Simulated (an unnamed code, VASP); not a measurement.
# Cu2S in two plane-wave programs, part 2 of 2

Aim: how closely do two programs agree when they are given the same cell, functional and k mesh? The cell is taken from a series of runs on this material, whose earlier steps may have relaxed, scaled, displaced or heated it; both programs get it as it stands.

VASP 6.6.1 and the unnamed code.

So far: Starting point; VASP: zone-centre phonons, PBEsol.

### 3. The unnamed code: zone-centre phonons, PBEsol

Level of this step: the unnamed code beside VASP: Kohn-Sham DFT, plane waves, PBEsol (unnamed code).

The unnamed code runs on its PAW soft_1 files.

The same cell, functional, mesh and smearing now go to the unnamed code, which takes its cutoff from its data sets.

The input, input.yaml:

```yaml
crystal:
  lattice:
    - [0.0, 2.735554283, 2.735554283]
    - [2.735554283, 0.0, 2.735554283]
    - [2.735554283, 2.735554283, 0.0]
  atoms:
    - { symbol: Cu, position: [0.75, 0.75, 0.75] }
    - { symbol: Cu, position: [0.25, 0.25, 0.25] }
    - { symbol: S, position: [0.0, 0.0, 0.0] }
kpoints:
  mp_grid: { grid: [16, 16, 16] }
hamiltonian:
  xc: pbesol
  pseudopotentials: { kind: paw, paw: { folder: soft_1 }, xc_functional: pbe }
scf:
  occupations: { method: methfessel_paxton, width: 0.2 }
output:
  eigenvalues: true
phonons:
  method: dfpt
```

Run with:

```console
dft run input.yaml --threads 4 --pin off --max-ram 10240MiB --backend cpu --events-out ev --progress --plain --runs-dir out
```

Numbers of over 12 decimals in the logs are rounded to 6 here.

Output:

```text
zone centre: on kpoints.mp_grid the ground state, and the responses unless they are solved on pairs of k-points, stand on 349 of the mesh's 4096 k-points, reduced under 8 symmetry operations, with k and −k counted as one. Each operation leaves every solved displacement unchanged or reverses it
Engine: dft, aarch64-unknown-linux-gnu
Pseudopotentials: kind: paw
Pseudopotential: Cu, paw, valence charge 19, recommended cutoff 420 eV (normal), soft_1/Cu.paw
Pseudopotential: S, paw, valence charge 6, recommended cutoff 420 eV (normal), soft_1/S.paw
Functional definition: PBEsol
  exchange = pbesol_x
  correlation = pbesol_c
Crystal: 3 atoms, lattice volume = 40.942 Å³
Basis set: ecut = 420 eV, 821 PW (Γ), exchange–correlation on 54×54×54 points (8 copies of the dense FFT grid, shifted against one another)
Bands: 27, of which v1, the nominal top of the filled ones, is band 22 counted from 1 (21 counted from 0)
Symmetry: 48 space group operations
k-points: 349 of 4096 (irreducible under 8 space group operations, time reversal used)
Non-local potential: Cu, projectors of the file, l = 0: 3, l = 1: 2, l = 2: 3, l = 3: 1
Non-local potential: S, projectors of the file, l = 0: 2, l = 1: 2, l = 2: 1
PAW form: soft (Blöchl's): semilocal exchange-correlation on the pseudo side does not see the compensation charge
PAW frozen core: Cu, regenerated for the run's functional, and the local potential with it (the file was generated under x = pbe(κ = 0.804, μ = 0.219515), c = pbe(β = 0.066725))
PAW frozen core: S, regenerated for the run's functional, and the local potential with it (the file was generated under x = pbe(κ = 0.804, μ = 0.219515), c = pbe(β = 0.066725))
PAW one-centre angular grid: Cu, 590 points (default); XC on 64 Gauss nodes
PAW one-centre angular grid: S, 110 points (default); XC on 64 Gauss nodes
Initial density: superposition of atomic densities (chi_scale 0.1, normalization cell, long waves kept (reshape's long-wave potential 0.00 eV rms))
Initial wavefunctions: pseudopotential atomic-orbital guess
Functional: x = pbesol(κ = 0.804, μ = 0.123457), c = pbesol(β = 0.046)
SCF iter   1: F=—  HF=-14063.117298 eV  |F-HF|=—  |Δ(HF+E_count)|=         —  Δρ=1.05e-1  dr2=2.74e0  ethr=3.10e-3  ⟨swp⟩=5.9  Hψ=41725  notcnv=0
preconditioner: auto → Kerker (q_TF=auto, 2.761 Å⁻¹)  [metal: Δε(μ)=0.063 eV  Ē_g=8.796 eV  σ=0.200 eV  W_gap=0.26  n_scr=14 (ndim 8)  ℏωp=30.7 eV  f_vac=0.026  D(μ)=0.28/eV (n_scr^D=0)]
SCF iter   2: F=—  HF=-14062.976367 eV  |F-HF|=—  |Δ(HF+E_count)|=   1.41e-1  S|Δr|=    0.00e0  Δρ=4.08e-2  dr2=2.67e-1  ethr=3.10e-3  ⟨swp⟩=2.9  Hψ=21069  notcnv=0  defer=262
preconditioner: auto → none  [insulator: Δε(μ)=0.135 eV  Ē_g=9.457 eV  σ=0.200 eV  W_gap=0.51  n_scr=14 (ndim 8)  ℏωp=30.7 eV  f_vac=0.031  D(μ)=0.06/eV (n_scr^D=0)  ε∞_Penn≈11.5]
SCF iter   3: F=—  HF=-14062.734366 eV  |F-HF|=—  |Δ(HF+E_count)|=   2.42e-1  S|Δr|=    0.00e0  Δρ=2.47e-2  dr2=1.76e-1  ethr=6.06e-4  ⟨swp⟩=2.0  Hψ=21334  notcnv=0  defer=303
SCF iter   4: F=—  HF=-14062.697691 eV  |F-HF|=—  |Δ(HF+E_count)|=   3.67e-2  S|Δr|=    0.00e0  Δρ=4.32e-3  dr2=6.36e-3  ethr=4.00e-4  ⟨swp⟩=2.0  Hψ=10451  notcnv=0  defer=303
SCF iter   5: F=—  HF=-14062.698336 eV  |F-HF|=—  |Δ(HF+E_count)|=   6.45e-4  S|Δr|=    0.00e0  Δρ=1.27e-3  dr2=5.02e-4  ethr=1.45e-5  ⟨swp⟩=2.0  Hψ=15702  notcnv=0  defer=300
SCF iter   6: F=—  HF=-14062.698243 eV  |F-HF|=—  |Δ(HF+E_count)|=   9.32e-5  S|Δr|=    0.00e0  Δρ=2.92e-4  dr2=3.75e-5  ethr=1.14e-6  ⟨swp⟩=2.0  Hψ=13944  notcnv=0  defer=300
SCF iter   7: F=—  HF=-14062.698233 eV  |F-HF|=—  |Δ(HF+E_count)|=   1.01e-5  S|Δr|=    0.00e0  Δρ=2.65e-5  dr2=1.02e-7  ethr=8.53e-8  ⟨swp⟩=2.0  Hψ=13322  notcnv=0  defer=300
SCF iter   8: F=—  HF=-14062.698227 eV  |F-HF|=—  |Δ(HF+E_count)|=   5.76e-6  S|Δr|=    0.00e0  Δρ=5.51e-6  dr2=4.72e-9  ethr=2.33e-10  ⟨swp⟩=3.0  Hψ=18827  notcnv=0  defer=300
SCF iter   9: F=—  HF=-14062.698227 eV  |F-HF|=—  |Δ(HF+E_count)|=  7.44e-10  S|Δr|=    0.00e0  Δρ=1.01e-6  dr2=2.75e-10  ethr=1.07e-11  ⟨swp⟩=2.7  Hψ=16499  notcnv=0  defer=300
SCF iter  10: F=-14062.698227 eV  HF=-14062.698227 eV  |F-HF|=1.82e-12  |Δ(HF+E_count)|=  3.64e-11  S|Δr|=    0.00e0  Δρ=3.26e-8  dr2=2.82e-13  ethr=1.00e-12  ⟨swp⟩=9.6  Hψ=52487  notcnv=0
SCF 1 converged in 10 iterations: F = -14062.698227 eV  dr2 = 2.82e-13
  greatest PAW one-centre occupation: 1.000 electrons in one spin orbital (limit 2), on the Cu atom at site 1 (counted from 0), in its partial waves of l = 0
DFPT response loops at Γ: preconditioner auto → Kerker (q_TF=auto, 2.761 Å⁻¹) (partly filled bands, converged f_vac=0.041); β = 1.00, the filter's whole step (`scf.mixing.beta` (0.50) is not read by the response loops under this deck's `scf.mixing.preconditioner`; to damp them name `kerker` or `kerker_dos`, under which they read `scf.mixing.beta`, and type it under 1.00, their step now; both keys bind the ground state too); Broyden in place of MSR1
SCF converged after 10 iterations
Stability not checked: this state was not tested for a lower state beside it, because cold or Methfessel-Paxton smearing, or corrected tetrahedra, fill the levels in a way that the test cannot read (fill_not_monotonic; see scf.lower_state_search)
Free energy (F): -14062.698227 eV
Harris-Foulkes:  -14062.698227 eV  (|F-HF|=1.82e-12)
Internal energy: -14062.699130 eV  (E = F + TS)
E sigma→0 (E₀):  -14062.698453 eV
Entropy (-TS):   0.000903 eV (0.301 meV/atom)
Fermi energy:    13.541673 eV
Step filling:    the computed levels leave a gap of 0.0000 eV = 0.0 smearing widths at the electron count; against every level under it full and every level over it empty, smearing changes F+E_penalty+E_count by +0.261 meV and its σ→0 estimate by +0.036 meV
--- Per-component energies (eV) ---
  E_band       = -817.428702
  E_kinetic    = 630.246854
  E_local      = -10590.424092  (includes V_loc(G=0)·N_el)
  E_nonlocal   = 1833.349739
  E_hartree    = 4537.372034
  E_xc         = -224.695636
  E_vxc        = -259.829148  (∫ρ·V_xc dr)
  E_paw        = -4158.977757  (= ΣΔE_a)
  E_vpaw       = -1505.518141  (= ΣTr[D̂ρ^β])
  E_aug_tail   = 0.002048  (compensation charges beyond the density's cutoff)
  E_ewald      = -6090.046676
  E_core_change = 0.474355  (= ΣΔE_core)
  E_smearing   = 0.000903  (= −TS)
  E_closure    = 0.000000  (closes the sum)
  Σ components = -14062.698227   (vs F -14062.698227, Δ=0.00e0)
--- Band table (eV; the first three rows and the last of 349) ---
  k-point 0: bands = [... 18 lower, 11.5000, 12.6183, 13.5249, 13.5249, 13.5249, 16.6435, 16.6435, 16.6435, ... 1 higher]
  k-point 1: bands = [... 18 lower, 11.4683, 12.5523, 13.4772, 13.4772, 13.5738, 16.6240, 16.7594, 16.7594, ... 1 higher]
  k-point 2: bands = [... 18 lower, 11.3778, 12.3402, 13.3629, 13.3629, 13.7080, 16.6542, 17.0597, 17.0597, ... 1 higher]
  k-point 348: bands = [... 18 lower, 10.8139, 10.8930, 11.7052, 11.7052, 17.5149, 18.0336, 18.0336, 18.2866, ... 1 higher]
--- Phonons (Γ-DFPT): 2 representative perturbations + reference, on 349 of 4096 k-points (Σ response iterations 7) ---
  k mesh reduced under 8 symmetry operations, with k and −k counted as one. Each operation leaves every solved displacement unchanged or reverses it
  ASR residual: 2.038e-5 → 0.000e0 eV/Å²; symmetrization residual: 6.890e-7 eV/Å²
  ASR residual per site (eV/Å²): 2.04e-5 2.04e-5 1.82e-5
  Γ frequencies (cm⁻¹): 0.00 0.00 0.00 81.42 81.42 81.42 121.80 121.80 121.80
  non-analytic LO–TO correction: not included (Born effective charges unavailable; polar crystals: no LO–TO splitting at Γ)
```

It took 32 s on 4 threads of Arm Neoverse V2, shared host; peak memory 1.3 GiB.

### 4. Differences

Known differences besides the potentials themselves: the data sets hold 44 valence electrons in the unnamed code (on its PAW soft_1 files) and 28 in VASP; the cutoff is 420 eV in the unnamed code and 600 eV in VASP; the unnamed code makes its cores anew for this functional, VASP keeps those of its PBE data sets. Total energies have different zeros and are not compared.

Both answers:

```csv
quantity,unnamed code,VASP,difference
optical mode 1 to 3 (cm⁻¹),81.4,88.7,-8.21 %
optical mode 4 to 6 (cm⁻¹),121.8,124.8,-2.38 %
```

Modes are paired by rising frequency, not by their patterns, so a pair may set unlike modes beside each other; they are those without the splitting of longitudinal modes.

### 5. What came out

```yaml
r_m_s_difference_of_the_optical_zone_centre_modes_each_program_s_sorted_by_frequency_zone_centre_phonons_pbesol: 5.6 cm⁻¹
difference_in_optical_mode_1_to_3_zone_centre_phonons_pbesol: -8.2 %
```

The r.m.s. difference of the optical zone-centre modes, each program's sorted by frequency is 5.6 cm⁻¹ (zone-centre phonons, PBEsol). The data sets hold unlike numbers of valence electrons (44 in the unnamed code and 28 in VASP), so part of the differences may come from the potentials. Among the rows given in per cent, the largest difference of the zone-centre phonons, PBEsol pair is in optical mode 1 to 3, -8.2 %. Such differences can come from data sets, numerical settings and the points named under the comparisons, not from the functional's error against experiment.

[Lines on the potential files, build, host, timing and source positions are cut from VASP's logs without a mark.]

[Logs are printed without paths, hosts, clocks, repeated set-up lines and the standing remarks that a program may print on its own settings, such as how far it seeks lower states.]

[Hosts, paths, dates, database ids (printed as entryN), source tags and the programs' standing remarks are cut or masked in the printed files.]

[VASP runs that did not converge can be left out without a line of their own.]
